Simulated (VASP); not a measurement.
# Mn₂Ge: relaxation of the cell

Mn₂Ge, P6_3/mmc (no. 194), 6 atoms in the cell. LDA; PAW potentials Ge_d, Mn_pv (LDA set).

## Input

INCAR.step1:
```
SYSTEM = Mn2Ge
PREC = Accurate
ENCUT = 560
EDIFF = 1E-8
ISMEAR = 1
SIGMA = 0.2
LREAL = .False.
LASPH = .True.
ALGO = Normal
NELM = 120
LWAVE = .False.
LCHARG = .False.
GGA = CA
ISPIN = 2
MAGMOM = 0 0 4 4 4 4
LORBIT = 11
LMAXMIX = 4
IBRION = 2
ISIF = 3
NSW = 60
EDIFFG = -0.005
KPAR = 4
```

INCAR.step2, as INCAR.step1 but for:
```
- IBRION = 2
- EDIFFG = -0.005
+ IBRION = 1
+ EDIFFG = -0.001
```

KPOINTS:
```
k-points
0
Gamma
  12 12 8
```

POSCAR.step1:
```
Mn2Ge
1.0
    4.1868155596      0.0000000000      0.0000000000
   -2.0934077798      3.6258886356      0.0000000000
    0.0000000000      0.0000000000      5.1060880000
Ge Mn
2 4
Direct
    0.3333333333      0.6666666667      0.2500000000
    0.6666666667      0.3333333333      0.7500000000
    0.3333333333      0.6666666667      0.7500000000
    0.6666666667      0.3333333333      0.2500000000
    0.0000000000      0.0000000000      0.0000000000
    0.0000000000      0.0000000000      0.5000000000
```

Commands (each step's output is kept before the next begins):
```
cat potpaw_LDA.64/Ge_d/POTCAR potpaw_LDA.64/Mn_pv/POTCAR > POTCAR
cp INCAR.step1 INCAR
cp POSCAR.step1 POSCAR
mpirun -np 4 vasp_std > vasp.out
cp CONTCAR POSCAR
cp INCAR.step2 INCAR
mpirun -np 4 vasp_std > vasp.out
```

## Result

- Volume (A^3): 69.192
- Pressure left (GPa): 0.01
- Ionic steps: 12
- SCF steps in all: 164

Ionic steps (each pass sets up its plane waves anew for its first cell):

| Pass | Step | Energy (eV) | Volume (A^3/atom) | Pressure (GPa) | SCF steps |
|---|---|---|---|---|---|
| 1 | 1 | -50.32177 | 12.9192 | -16.35 | 18 |
| 1 | 2 | -50.44914 | 10.6072 | 22.21 | 26 |
| 1 | 3 | -50.80599 | 11.5622 | -0.23 | 17 |
| 1 | 4 | -50.80604 | 11.5361 | 0.24 | 12 |
| 1 | 5 | -50.81737 | 11.5042 | 0.41 | 12 |
| 1 | 6 | -50.81752 | 11.5075 | 0.39 | 9 |
| 1 | 7 | -50.81754 | 11.5493 | -0.37 | 13 |
| 1 | 8 | -50.81768 | 11.5295 | -0.01 | 12 |
| 2 | 9 | -50.81417 | 11.5295 | 0.05 | 20 |
| 2 | 10 | -50.81417 | 11.5361 | -0.05 | 9 |
| 2 | 11 | -50.81417 | 11.5330 | -0.02 | 8 |
| 2 | 12 | -50.81417 | 11.5320 | 0.01 | 8 |

The volume after each pass is 11.5295, 11.5320 A^3/atom.

Limits: The moments start parallel; another order may lie lower.

VASP 6.6.1 took 910 s on 4 cores (Intel Xeon 6975P-C (Granite Rapids)), a shared host.
